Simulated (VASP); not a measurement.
# BP: relaxation of the cell

BP, F-43m (no. 216), 2 atoms in the cell. PBE; PAW potentials P, B (PBE set).

## Input

INCAR.step1:
```
SYSTEM = BP
PREC = Accurate
ENCUT = 580
EDIFF = 1E-8
ISMEAR = 0
SIGMA = 0.02
LREAL = .FALSE.
LASPH = .TRUE.
ALGO = Normal
NELM = 120
LWAVE = .FALSE.
LCHARG = .FALSE.
GGA = PE
IBRION = 2
ISIF = 3
NSW = 60
EDIFFG = -0.005
KPAR = 2
```

INCAR.step2, as INCAR.step1 but for:
```
- IBRION = 2
- EDIFFG = -0.005
+ IBRION = 1
+ EDIFFG = -0.001
```

KPOINTS:
```
k-points
0
Gamma
  12 12 12
```

POSCAR.step1:
```
BP
1.0
    0.0000000000      2.2690000000      2.2690000000
    2.2690000000      0.0000000000      2.2690000000
    2.2690000000      2.2690000000      0.0000000000
P B
1 1
Direct
    0.7500000000      0.7500000000      0.7500000000
    0.0000000000      0.0000000000      0.0000000000
```

Commands (each step's output is kept before the next begins):
```
cat potpaw_PBE.64/P/POTCAR potpaw_PBE.64/B/POTCAR > POTCAR
cp INCAR.step1 INCAR
cp POSCAR.step1 POSCAR
mpirun -np 2 vasp_std > vasp.out
cp CONTCAR POSCAR
cp INCAR.step2 INCAR
mpirun -np 2 vasp_std > vasp.out
```

## Result

- Volume (A^3): 23.490
- Pressure left (GPa): 0.01
- Ionic steps: 4
- SCF steps in all: 49

Ionic steps (each pass sets up its plane waves anew for its first cell):

| Pass | Step | Energy (eV) | Volume (A^3/atom) | Pressure (GPa) | SCF steps |
|---|---|---|---|---|---|
| 1 | 1 | -12.93201 | 11.6816 | 0.89 | 16 |
| 1 | 2 | -12.93217 | 11.7921 | -0.64 | 9 |
| 1 | 3 | -12.93236 | 11.7449 | 0.01 | 8 |
| 2 | 4 | -12.93243 | 11.7449 | 0.01 | 16 |

The volume after each pass is 11.7449, 11.7449 A^3/atom.

VASP 6.6.1 took 30 s on 2 cores (Intel Xeon Platinum 8259CL @ 2.50GHz (Skylake/Cascade Lake)), a shared host.
